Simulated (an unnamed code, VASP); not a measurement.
# CuSiO3 in two plane-wave programs

Aim: how closely do two programs agree when they are given the same cell, functional and k mesh? Of the first pair: The structure shown is the start of the unnamed-code relaxation below; VASP solves that cell, so the two are compared at the walk's first step.

Method: plane waves, with VASP 6.6.1 beside it; PBE, in the unnamed code.

### Step 1. The starting structure

The cell holds 5 atoms: 1 Cu, 1 Si and 3 O. Cell: a = 5.252 Å, b = 4.696 Å, c = 25.087 Å, α = 90.0°, β = 90.0°, γ = 67.9°. Vacuum lies along c. The height across the vacuum is the one that the program set for its solve, not the one typed.

### Step 2. The unnamed code: relaxation, PBE

The unnamed code runs on its default PAW (the set named soft_2) files.

The two programs are compared at the cell with which this relaxation starts, whose forces are those of its first step.

File input.yaml:

```yaml
crystal:
  lattice:
    - [5.25158123, 0.0, 0.0]
    - [1.76359913, 4.35238527, 0.0]
    - [0.0, 0.0, 16.59737541]
  atoms:
    - { symbol: Cu, position: [0.0, 0.0, 0.50335297] }
    - { symbol: Si, position: [0.63347712, 0.59685545, 0.49884324] }
    - { symbol: O, position: [0.40718364, 0.85353612, 0.48060767] }
    - { symbol: O, position: [0.61072737, 0.3185581, 0.51939233] }
    - { symbol: O, position: [0.90251407, 0.59263507, 0.49493184] }
  periodic: [true, true, false]
kpoints:
  mp_grid: { grid: [6, 6, 1] }
scf:
  occupations: { method: fermi_dirac, width: 0.05 }
hamiltonian:
  xc: pbe
  pseudopotentials: { kind: paw }
output:
  forces: true
  stress: true
relax:
  f_tol: 0.02
  max_steps: 50
  cell: {}
```

The run is started by

```sh
> dft run input.yaml --threads 4 --pin off --max-ram 8192MiB --backend cpu --events-out ev --progress --plain --runs-dir out
```

Numbers of over 12 decimals in the logs are rounded to 6 here.

The program printed:

```text
Warning: crystal.periodic: the lattice vector that does not repeat stood 0.000° off the slab's normal, 16.597 Å along it as the deck builds it. The run solves the slab on a vector along the normal, 25.087 Å long, with every atom where it was (on the deck's vector they left 15.95 Å outside them, and the widest stretch free of ions among them is 0.27 Å). A fractional position that the run reports is one of the run's ce [...]
crystal.periodic: the lattice vector that does not repeat stood 0.000° off the slab's normal, 16.597 Å along it as the deck builds it. The run solves the slab on a vector along the normal, 25.087 Å long, with every atom where it was (on the deck's vector they left 15.95 Å outside them, and the widest stretch free of ions among them is 0.27 Å). A fractional position that the run reports is one of the run's cell, which [...]
Engine: dft, x86_64-unknown-linux-gnu
Pseudopotentials: kind: paw
Pseudopotential: Cu, paw, valence charge 19, recommended cutoff 420 eV (normal), Cu.paw
Pseudopotential: Si, paw, valence charge 4, recommended cutoff 420 eV (normal), Si.paw
Pseudopotential: O, paw, valence charge 6, recommended cutoff 420 eV (normal), O.paw
Functional definition: PBE
  parameter kappa = 0.804
  parameter beta = 0.066725
  exchange = pbe_x(kappa = kappa, mu = beta*pi^2/3)
  correlation = pbe_c(beta = beta)
Crystal: 5 atoms, lattice volume = 573.421 Å³
Basis set: ecut = 420 eV, 11221 PW (Γ), exchange–correlation on 72×64×360 points (8 copies of the dense FFT grid, shifted against one another)
Bands: 26, of which v1, the nominal top of the filled ones, is band 21 counted from 1 (20 counted from 0)
Symmetry: 1 space group operations
Space group: P1 (ITA 1), of the structure as read, at distance tolerance 8.3e-5 Å
k-points: 20 of 36 (time reversal used)
Non-local potential: Cu, projectors of the file, l = 0: 3, l = 1: 2, l = 2: 3, l = 3: 1
Non-local potential: Si, projectors of the file, l = 0: 2, l = 1: 2, l = 2: 2
Non-local potential: O, projectors of the file, l = 0: 2, l = 1: 2, l = 2: 1
PAW form: soft (Blöchl's): semilocal exchange-correlation on the pseudo side does not see the compensation charge
PAW one-centre angular grid: Cu, 590 points (default); XC on 64 Gauss nodes
PAW one-centre angular grid: Si, 110 points (default); XC on 64 Gauss nodes
PAW one-centre angular grid: O, 110 points (default); XC on 64 Gauss nodes
Initial density: superposition of atomic densities (neutral atoms: chi_scale 0, normalization atom), corrected by the library's trained network
Initial wavefunctions: pseudopotential atomic-orbital guess
[...]
SCF iter   3: F=—  HF=-8964.149966 eV  |F-HF|=—  |Δ(HF+E_count)|=   2.43e-5  Δρ=2.05e-4  dr2=1.30e-4  ethr=2.58e-6  ⟨swp⟩=3.3  Hψ=1317  notcnv=0
SCF iter   4: F=—  HF=-8964.150059 eV  |F-HF|=—  |Δ(HF+E_count)|=   9.27e-5  Δρ=2.46e-4  dr2=1.58e-4  ethr=3.18e-7  ⟨swp⟩=2.1  Hψ=1033  notcnv=0
SCF iter   5: F=—  HF=-8964.150073 eV  |F-HF|=—  |Δ(HF+E_count)|=   1.42e-5  Δρ=9.87e-5  dr2=2.67e-5  ethr=3.18e-7  ⟨swp⟩=2.5  Hψ=678  notcnv=0
SCF iter   6: F=—  HF=-8964.150099 eV  |F-HF|=—  |Δ(HF+E_count)|=   2.63e-5  Δρ=2.84e-5  dr2=2.32e-6  ethr=6.50e-8  ⟨swp⟩=2.6  Hψ=927  notcnv=0
SCF iter   7: F=-8964.150103 eV  HF=-8964.150102 eV  |F-HF|=3.70e-7  |Δ(HF+E_count)|=   2.80e-6  Δρ=3.21e-6  dr2=1.80e-8  ethr=1.22e-9  ⟨swp⟩=6.2  Hψ=2353  notcnv=0
SCF 36 converged in 7 iterations: F = -8964.150103 eV  dr2 = 1.80e-8
relax step  36: F+E_penalty+E_count = -8964.15010254 eV  Δ(F+E_penalty+E_count) = -1.284e-3 eV  max|allowed force component| = 4.852e-2 eV/Å  Δτ_max = 0.0220 Å  P = -0.014 N/m  Ω = 406.822 Å³  energy of the carried Pulay correction = -8.368e-4 eV  fix = [c, alpha, beta]  reactions: c -0.000 N/m; alpha -0.000, beta +0.000 N/m/rad  (7 SCF iters, dr2 threshold 5.00e-7 eV, accepted)
[...]
relax step  37: F+E_penalty+E_count = -8964.15009892 eV  Δ(F+E_penalty+E_count) = +3.622e-6 eV  max|allowed force component| = 2.100e-2 eV/Å  Δτ_max = 0.0055 Å  P = +0.016 N/m  Ω = 406.997 Å³  energy of the carried Pulay correction = -9.358e-4 eV  fix = [c, alpha, beta]  reactions: c +0.000 N/m; alpha +0.000, beta -0.000 N/m/rad  (5 SCF iters, dr2 threshold 1.47e-7 eV, accepted)
[...]
relax step  38: F+E_penalty+E_count = -8964.15010510 eV  Δ(F+E_penalty+E_count) = -6.183e-6 eV  max|allowed force component| = 2.292e-3 eV/Å  Δτ_max = 0.0007 Å  P = +0.002 N/m  Ω = 407.004 Å³  energy of the carried Pulay correction = -9.391e-4 eV  fix = [c, alpha, beta]  reactions: c +0.000 N/m; alpha +0.000, beta -0.000 N/m/rad  (6 SCF iters, dr2 threshold 2.76e-8 eV, accepted)
[...]
relax step  39: F+E_penalty+E_count = -8964.15116618 eV  Δ(F+E_penalty+E_count) = -1.061e-3 eV  max|allowed force component| = 2.133e-3 eV/Å  Δτ_max = 0.0000 Å  P = +0.015 N/m  Ω = 407.004 Å³  fix = [c, alpha, beta]  reactions: c -0.000 N/m; alpha +0.000, beta -0.000 N/m/rad  stress off target by 2.77e-2 N/m on what of the cell is left free  SCF on the basis re-selected at this cell (its energy is not comparable with the rows above)  (8 SCF iters)
basis re-selected at this cell: Δ(F+E_penalty+E_count) = -1.061e-3 eV, ΔP = +0.013 N/m vs the last step (what re-selecting the basis moved, of the pressure what is left beyond the Pulay correction that the steps carried, after the strain that the cell walked since its last selection, with what the two solves' SCF thresholds leave and, on support functions, any second-order correction that the steps lacked; it is no m [...]
SCF converged after 8 iterations
Free energy (F): -8964.151166 eV
Harris-Foulkes:  -8964.151166 eV  (|F-HF|=1.35e-9)
Internal energy: -8964.138871 eV  (E = F + TS)
E sigma→0 (E₀):  -8964.145019 eV
Entropy (-TS):   -0.012295 eV (-2.459 meV/atom)
Fermi energy:    -6.281060 eV
--- Per-component energies (eV) ---
  E_band       = -1103.125736
  E_kinetic    = 869.220345
  E_local      = -57607.053435  (includes V_loc(G=0)·N_el)
  E_nonlocal   = 557.961118
  E_hartree    = 28038.776625
  E_xc         = -364.717992
  E_vxc        = -442.867102  (∫ρ·V_xc dr)
  E_paw        = -2648.720221  (= ΣΔE_a)
  E_vpaw       = -557.947728  (= ΣTr[D̂ρ^β])
  E_aug_tail   = 0.007655  (compensation charges beyond the density's cutoff)
  E_ewald      = 22190.387035
  E_smearing   = -0.012295  (= −TS)
  E_closure    = -0.000000  (closes the sum)
  Σ components = -8964.151166   (vs F -8964.151166, Δ=0.00e0)
--- Forces (eV/Å), atoms counted from 1 ---
  atom   1  Cu     0.00023103    -0.00007788    -0.00024256
  atom   2  Si     0.00213286    -0.00090965     0.00113747
  atom   3  O     -0.00129551     0.00055349    -0.00110165
  atom   4  O     -0.00022549     0.00009234     0.00003482
  atom   5  O     -0.00084350     0.00034204     0.00017199
  max |Σ_I F_I| component: 6.08e-7 eV/Å
--- 2D stress c σ (N/m, compression-positive) ---
        0.023958      -0.009133       0.000000
       -0.009133       0.005424      -0.000000
        0.000000      -0.000000       0.000000
  P = ½ c Tr σ = 0.0147 N/m
--- Relaxed structure (35 steps of the walk, 33 accepted, 4 SCFs on fresh bases) ---
  F+E_penalty+E_count = -8964.15116618 eV   max|allowed force component| = 2.133e-3 eV/Å   (the final SCF, on the basis selected at the relaxed cell)
  cell:  # Å, volume = 407.0037 Å³
    - [5.774304, -0.960663, 0]
    - [1.142967, 2.619432, 0]
    - [0, 0, 25.087447]
  atoms:
    - { symbol: Cu, position: [0.078988, -0.011778, 0.309757] }
    - { symbol: Si, position: [0.606268, 0.724569, 0.345460] }
    - { symbol: O, position: [0.395545, 0.829935, 0.302245] }
    - { symbol: O, position: [0.603807, 0.225800, 0.379901] }
    - { symbol: O, position: [0.869295, 0.593060, 0.314689] }
```

The job ended after 2.7 min (4 threads of Intel Xeon Platinum 8488C (Sapphire Rapids), shared host; peak memory 0.99 GiB).

In the SCF lines HF is the Harris–Foulkes energy and dr2 the Hartree energy of the density residual, in eV; the loop may stop once dr2 is under the threshold and the program's other checks hold. Hψ counts applications of the Hamiltonian.

### Step 3. VASP: single point, PBE, start cell, pair 1

The same cell, functional, mesh and smearing now go to VASP, with its own data sets.

Lines of VASP's logs that name or quote its potential files are left out.

File INCAR:

```
SYSTEM = CuSiO3
PREC = Accurate
ENCUT = 520
EDIFF = 1E-06
NELM = 120
ISMEAR = -1
SIGMA = 0.05
LREAL = .FALSE.
ALGO = Normal
GGA = PE
NBANDS = 22
LASPH = .TRUE.
LORBIT = 11
LWAVE = .FALSE.
LCHARG = .FALSE.
ISIF = 2
LDIPOL = .TRUE.
IDIPOL = 3
DIPOL = 0.5 0.5 0.33
LVHAR = .TRUE.
GGA_COMPAT = .FALSE.
NELMDL = -8
KPAR = 2
```

File POSCAR:

```
CuSiO3
1.0
    5.2515810000      0.0000000000      0.0000000000
    1.7635990000      4.3523850000      0.0000000000
    0.0000000000      0.0000000000     25.0874470000
Cu Si O
1 1 3
Direct
    0.0000000000      0.0000000000      0.3330086955
    0.6334770818      0.5968555171      0.3300251716
    0.4071837554      0.8535361647      0.3179608511
    0.6107273313      0.3185582158      0.3436200184
    0.9025141912      0.5926350725      0.3274374630
```

File KPOINTS:

```
Automatic mesh
0
Gamma
6 6 1
0 0 0
```

PAW data sets: Cu, Si and O (PBE family, release 64).

The run is started by

```sh
> mpirun -np 2 vasp_std
```

The program printed:

```text
[banner, memory and clock lines left out]
running    2 mpi-ranks, on    1 nodes
 distrk:  each k-point on    1 cores,    2 groups
 distr:  one band on    1 cores,    1 groups

 POSCAR found type information on POSCAR CuSiO
 POSCAR found :  3 types and       5 ions
 LDA part: xc-table for (Slater+PW92), standard interpolation
 POSCAR, INCAR and KPOINTS ok, starting setup
 FFT: planning ... GRIDC
 FFT: planning ... GRID_SOFT
 FFT: planning ... GRID
 WAVECAR not read
 entering main loop
       N       E                     dE             d eps       ncg     rms          rms(c)
DAV:   1     0.358706181456E+03    0.35871E+03   -0.10379E+04   976   0.104E+03
DAV:   2     0.593573069499E+02   -0.29935E+03   -0.27788E+03  1360   0.264E+02
DAV:   3    -0.316975790084E+02   -0.91055E+02   -0.88781E+02  1108   0.152E+02
DAV:   4    -0.384039384084E+02   -0.67064E+01   -0.66375E+01  1340   0.633E+01
DAV:   5    -0.385166809363E+02   -0.11274E+00   -0.11270E+00  1050   0.638E+00
DAV:   6    -0.385210616101E+02   -0.43807E-02   -0.43805E-02  1360   0.164E+00
DAV:   7    -0.385210984864E+02   -0.36876E-04   -0.36876E-04  1104   0.122E-01
DAV:   8    -0.385210991665E+02   -0.68012E-06   -0.67991E-06  1112   0.209E-02    0.259E+01
DAV:   9    -0.302799377797E+02    0.82412E+01   -0.68042E+01  1168   0.110E+02    0.163E+01
DAV:  10    -0.269751140747E+02    0.33048E+01   -0.14513E+01  1102   0.145E+02    0.792E+00
DAV:  11    -0.267555203509E+02    0.21959E+00   -0.27838E+00  1432   0.375E+01    0.393E+00
DAV:  12    -0.266677670030E+02    0.87753E-01   -0.91371E-01  1282   0.377E+01    0.185E+00
DAV:  13    -0.266302657282E+02    0.37501E-01   -0.21674E-01  1296   0.162E+01    0.804E-01
DAV:  14    -0.266202903095E+02    0.99754E-02   -0.39537E-02  1382   0.694E+00    0.219E-01
[...]
DAV:  22    -0.266221000457E+02   -0.45121E-03   -0.42142E-05  1190   0.138E-01    0.404E-03
DAV:  23    -0.266222901695E+02   -0.19012E-03   -0.13442E-05  1030   0.219E-02    0.265E-03
DAV:  24    -0.266224237617E+02   -0.13359E-03   -0.95888E-06   978   0.213E-02    0.157E-03
DAV:  25    -0.266224555489E+02   -0.31787E-04   -0.63879E-07   716   0.770E-03    0.103E-03
DAV:  26    -0.266224755285E+02   -0.19980E-04   -0.76882E-07   692   0.571E-03    0.721E-04
DAV:  27    -0.266224798226E+02   -0.42942E-05   -0.22831E-07   764   0.975E-03    0.606E-04
DAV:  28    -0.266224823886E+02   -0.25660E-05   -0.12873E-07   698   0.748E-03    0.468E-04
DAV:  29    -0.266224830700E+02   -0.68136E-06   -0.62450E-08   764   0.428E-03
   1 F= -.26622483E+02 E0= -.26612500E+02  d E =-.199659E-01
```

Hardware: 2 MPI ranks of Intel Xeon Platinum 8488C (Sapphire Rapids), shared host.

(Continued in part 2 of 2.)

[Lines on the potential files, build, host, timing and source positions are cut from VASP's logs without a mark.]

[Logs are printed without paths, hosts, clocks, repeated set-up lines and the standing remarks that a program may print on its own settings, such as how far it seeks lower states.]

[Hosts, paths, dates, database ids (printed as entryN), source tags and the programs' standing remarks are cut or masked in the printed files.]

[VASP runs that did not converge can be left out without a line of their own.]
